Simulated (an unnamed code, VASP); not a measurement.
# IrO2 in two plane-wave programs, part 2 of 2

Wanted: the spread between two codes on one cell, functional and k mesh.

VASP 6.6.1 and the unnamed code.

So far: Starting point; VASP: zone-centre phonons, PBE.

The database entry behind the starting cell is an old determination (1926), so it need not match the best structure at ambient conditions.

### 3. The unnamed code: zone-centre phonons, PBE

Level of this step: the unnamed code beside VASP: Kohn-Sham DFT, plane waves, PBE (unnamed code).

The unnamed code runs on its default PAW (the set named soft_2) files.

The same cell, functional, mesh and smearing now go to the unnamed code, which takes its cutoff from its data sets.

input.yaml reads:

```yaml
crystal:
  lattice:
    - [4.5399222888, 0.0, 0.0]
    - [0.0, 4.5399222888, 0.0]
    - [0.0, 0.0, 3.1893578618]
  atoms:
    - { symbol: Ir, position: [0.5, 0.5, 0.5] }
    - { symbol: Ir, position: [0.0, 0.0, 0.0] }
    - { symbol: O, position: [0.8085015713, 0.1914984287, 0.5] }
    - { symbol: O, position: [0.6914984287, 0.6914984287, 0.0] }
    - { symbol: O, position: [0.1914984287, 0.8085015713, 0.5] }
    - { symbol: O, position: [0.3085015713, 0.3085015713, 0.0] }
hamiltonian:
  xc: pbe
  pseudopotentials: { kind: paw }
kpoints:
  mp_grid: { grid: [8, 8, 12] }
scf:
  occupations: { method: methfessel_paxton, width: 0.15 }
phonons:
  method: dfpt
  qpoints: [[0, 0, 0]]
```

Command:

```bash
> dft run input.yaml --threads 4 --pin off --max-ram 9216MiB --backend cpu --events-out ev --progress --plain --runs-dir out
```

Numbers of over 12 decimals in the logs are rounded to 6 here.

The log of the run:

```text
zone centre: on kpoints.mp_grid the ground state, and the responses unless they are solved on pairs of k-points, stand on 238 of the mesh's 768 k-points, reduced under 2 symmetry operations, with k and −k counted as one. Each operation leaves every solved displacement unchanged or reverses it
Engine: dft, aarch64-unknown-linux-gnu
Pseudopotentials: kind: paw
Pseudopotential: Ir, paw, valence charge 17, recommended cutoff 420 eV (normal), Ir.paw
Pseudopotential: O, paw, valence charge 6, recommended cutoff 420 eV (normal), O.paw
Functional definition: PBE
  parameter kappa = 0.804
  parameter beta = 0.066725
  exchange = pbe_x(kappa = kappa, mu = beta*pi^2/3)
  correlation = pbe_c(beta = beta)
Crystal: 6 atoms, lattice volume = 65.736 Å³
Basis set: ecut = 420 eV, 1275 PW (Γ), exchange–correlation on 64×64×48 points (8 copies of the dense FFT grid, shifted against one another)
Bands: 35, of which v1, the nominal top of the filled ones, is band 29 counted from 1 (28 counted from 0)
Symmetry: 16 space group operations
k-points: 238 of 768 (irreducible under 2 space group operations, time reversal used)
Non-local potential: Ir, projectors of the file, l = 0: 3, l = 1: 2, l = 2: 2, l = 3: 1
Non-local potential: O, projectors of the file, l = 0: 2, l = 1: 2, l = 2: 1
PAW form: soft (Blöchl's): semilocal exchange-correlation on the pseudo side does not see the compensation charge
PAW one-centre angular grid: Ir, 590 points (default); XC on 64 Gauss nodes
PAW one-centre angular grid: O, 110 points (default); XC on 64 Gauss nodes
Initial density: superposition of atomic densities (neutral atoms: chi_scale 0, normalization atom), corrected by the library's trained network
Initial wavefunctions: pseudopotential atomic-orbital guess
Functional: x = pbe(κ = 0.804, μ = 0.219515), c = pbe(β = 0.066725)
SCF iter   1: F=—  HF=-26135.248054 eV  |F-HF|=—  |Δ(HF+E_count)|=         —  Δρ=3.19e-3  dr2=3.97e-3  ethr=1.77e-3  ⟨swp⟩=5.2  Hψ=30957  notcnv=0
preconditioner: auto → LDOS  [metal: Δε(μ)=0.006 eV  Ē_g=10.789 eV  σ=0.150 eV  W_gap=0.03  n_scr=18 (ndim 8)  ℏωp=29.7 eV  f_vac=0.034  D(μ)=2.59/eV (n_scr^D=18)  β→1.0]
SCF iter   2: F=—  HF=-26135.251050 eV  |F-HF|=—  |Δ(HF+E_count)|=   3.00e-3  S|Δr|=    0.00e0  Δρ=1.21e-3  dr2=2.81e-4  ethr=6.84e-6  ⟨swp⟩=2.0  Hψ=15253  notcnv=0
SCF iter   3: F=—  HF=-26135.251066 eV  |F-HF|=—  |Δ(HF+E_count)|=   1.58e-5  S|Δr|=    0.00e0  Δρ=4.73e-4  dr2=1.60e-4  ethr=4.84e-7  ⟨swp⟩=2.0  Hψ=13986  notcnv=0
SCF iter   4: F=—  HF=-26135.251036 eV  |F-HF|=—  |Δ(HF+E_count)|=   2.97e-5  S|Δr|=    0.00e0  Δρ=1.32e-4  dr2=6.08e-6  ethr=2.76e-7  ⟨swp⟩=2.7  Hψ=12517  notcnv=0
SCF iter   5: F=—  HF=-26135.251036 eV  |F-HF|=—  |Δ(HF+E_count)|=   6.81e-7  S|Δr|=    0.00e0  Δρ=3.04e-5  dr2=4.76e-7  ethr=1.05e-8  ⟨swp⟩=2.7  Hψ=14111  notcnv=0
SCF iter   6: F=—  HF=-26135.251036 eV  |F-HF|=—  |Δ(HF+E_count)|=   4.16e-7  S|Δr|=    0.00e0  Δρ=6.83e-6  dr2=1.83e-8  ethr=8.21e-10  ⟨swp⟩=2.0  Hψ=12205  notcnv=0
SCF iter   7: F=—  HF=-26135.251036 eV  |F-HF|=—  |Δ(HF+E_count)|=   5.60e-9  S|Δr|=    0.00e0  Δρ=6.86e-7  dr2=1.38e-10  ethr=3.16e-11  ⟨swp⟩=2.0  Hψ=14045  notcnv=0
SCF iter   8: F=-26135.251036 eV  HF=-26135.251036 eV  |F-HF|=0.00e0  |Δ(HF+E_count)|=  3.64e-11  S|Δr|=    0.00e0  Δρ=1.28e-7  dr2=3.02e-12  ethr=1.00e-12  ⟨swp⟩=9.7  Hψ=41495  notcnv=0
SCF 1 converged in 8 iterations: F = -26135.251036 eV  dr2 = 3.02e-12
  greatest PAW one-centre occupation: 1.000 electrons in one spin orbital (limit 2), on the Ir atom at site 1 (counted from 0), in its partial waves of l = 0
DFPT response loops at Γ: preconditioner auto → Kerker (q_TF=auto, 2.672 Å⁻¹) (partly filled bands, converged f_vac=0.033); β = 1.00, the filter's whole step (`scf.mixing.beta` (0.50) is not read by the response loops under this deck's `scf.mixing.preconditioner`; to damp them name `kerker` or `kerker_dos`, under which they read `scf.mixing.beta`, and type it under 1.00, their step now; both keys bind the ground state too); Broyden in place of MSR1
SCF converged after 8 iterations
Stability not checked: this state was not tested for a lower state beside it, because cold or Methfessel-Paxton smearing, or corrected tetrahedra, fill the levels in a way that the test cannot read (fill_not_monotonic; see scf.lower_state_search)
Free energy (F): -26135.251036 eV
Harris-Foulkes:  -26135.251036 eV  (|F-HF|=0.00e0)
Internal energy: -26135.253992 eV  (E = F + TS)
E sigma→0 (E₀):  -26135.251775 eV
Entropy (-TS):   0.002956 eV (0.493 meV/atom)
Fermi energy:    13.886799 eV
--- Per-component energies (eV) ---
  E_band       = -484.569207
  E_kinetic    = 1937.292819
  E_local      = -4527.513116  (includes V_loc(G=0)·N_el)
  E_nonlocal   = 338.631256
  E_hartree    = 1669.695641
  E_xc         = -824.284287
  E_vxc        = -967.889591  (∫ρ·V_xc dr)
  E_paw        = -19077.945770  (= ΣΔE_a)
  E_vpaw       = -604.491901  (= ΣTr[D̂ρ^β])
  E_aug_tail   = 0.010015  (compensation charges beyond the density's cutoff)
  E_ewald      = -5651.140550
  E_smearing   = 0.002956  (= −TS)
  E_closure    = 0.000000  (closes the sum)
  Σ components = -26135.251036   (vs F -26135.251036, Δ=0.00e0)
--- Band table (eV; the first three rows and the last of 238) ---
  k-point 0: bands = [... 25 lower, 11.5507, 11.6036, 11.6696, 11.7609, 14.5756, 15.0741, 17.9354, 17.9354, ... 2 higher]
  k-point 1: bands = [... 25 lower, 11.6797, 11.8385, 12.0211, 12.0211, 14.7420, 15.0049, 17.7432, 17.7432, ... 2 higher]
  k-point 2: bands = [... 25 lower, 11.9451, 12.0622, 12.6431, 12.6431, 14.8046, 15.1667, 17.3022, 17.3022, ... 2 higher]
  k-point 237: bands = [... 25 lower, 12.1285, 12.7070, 12.7070, 13.4292, 13.4292, 16.0340, 16.0340, 17.0116, ... 2 higher]
--- Phonons (Γ-DFPT): 4 representative perturbations + reference, on 238 of 768 k-points (Σ response iterations 13) ---
  k mesh reduced under 2 symmetry operations, with k and −k counted as one. Each operation leaves every solved displacement unchanged or reverses it
  ASR residual: 4.178e-5 → 0.000e0 eV/Å²; symmetrization residual: 5.200e-6 eV/Å²
  ASR residual per site (eV/Å²): 2.01e-5 2.01e-5 4.18e-5 4.18e-5 4.18e-5 4.18e-5
  Γ frequencies (cm⁻¹): 0.00 0.00 0.00 172.95 185.74 223.83 223.83 362.25 362.25 369.13 534.88 534.88 657.63 676.95 688.55 697.19 701.12 701.12
  non-analytic LO–TO correction: not included (Born effective charges unavailable; polar crystals: no LO–TO splitting at Γ)
--- Phonons (arbitrary-q DFPT): 1 explicit q-point ---
  q = [0, 0, 0] (of the zone-centre solve; hermiticity 2.90e-7, symmetrization 2.32e-14): -0.00 -0.00 0.00 172.95 185.74 223.83 223.83 362.25 362.25 369.13 534.88 534.88 657.63 676.95 688.55 697.19 701.12 701.12
  sum rule: each row above includes the acoustic sum rule's correction from the zone centre's row sums; it moved no ω² by more than (1.07 cm⁻¹)²
```

Wall time 69 s (4 threads of Arm Neoverse V1, shared host); peak memory 1.8 GiB; 4.3 min of CPU time.

### 4. Side by side

Known differences besides the PAW data sets themselves: the data sets hold 58 valence electrons in the unnamed code (default PAW (the set named soft_2) files) and 42 in VASP; the cutoff is 420 eV in the unnamed code and 520 eV in VASP; VASP uses finite displacements, the unnamed code perturbation theory. Total energies have different zeros and are not compared.

Compared:

```tsv
quantity	unnamed code	VASP	difference
mode 4 (cm⁻¹)	172.9	174.6	-0.95 %
mode 5 (cm⁻¹)	185.7	177.6	+4.58 %
mode 6 to 7 (cm⁻¹)	223.8	227.9	-1.79 %
mode 8 to 9 (cm⁻¹)	362.2	355.2	+1.98 %
mode 10 (cm⁻¹)	369.1	365.5	+0.98 %
mode 11 to 12 (cm⁻¹)	534.9	547.4	-2.28 %
mode 13 (cm⁻¹)	657.6	670.4	-1.90 %
mode 14 (cm⁻¹)	677.0	689.9	-1.88 %
mode 15 (cm⁻¹)	688.5	706.4	-2.53 %
mode 16 (cm⁻¹)	697.2	714.1	-2.37 %
mode 17 to 18 (cm⁻¹)	701.1	720.1	-2.64 %
```

### 5. Results

- difference in mode 5 (zone-centre phonons, PBE): 4.6 %

The difference in mode 5 is 4.6 % (zone-centre phonons, PBE), beyond the 3 % picked in this series as the mark of a large difference. 1 further run on this material is not shown. Differences of this kind measure data sets and numerical settings, not the functional's error against experiment.

[Lines on the potential files, build, host, timing and source positions are cut from VASP's logs without a mark.]

[Logs are printed without paths, hosts, clocks, repeated set-up lines and the standing remarks that a program may print on its own settings, such as how far it seeks lower states.]

[Hosts, paths, dates, database ids (printed as entryN), source tags and the programs' standing remarks are cut or masked in the printed files.]
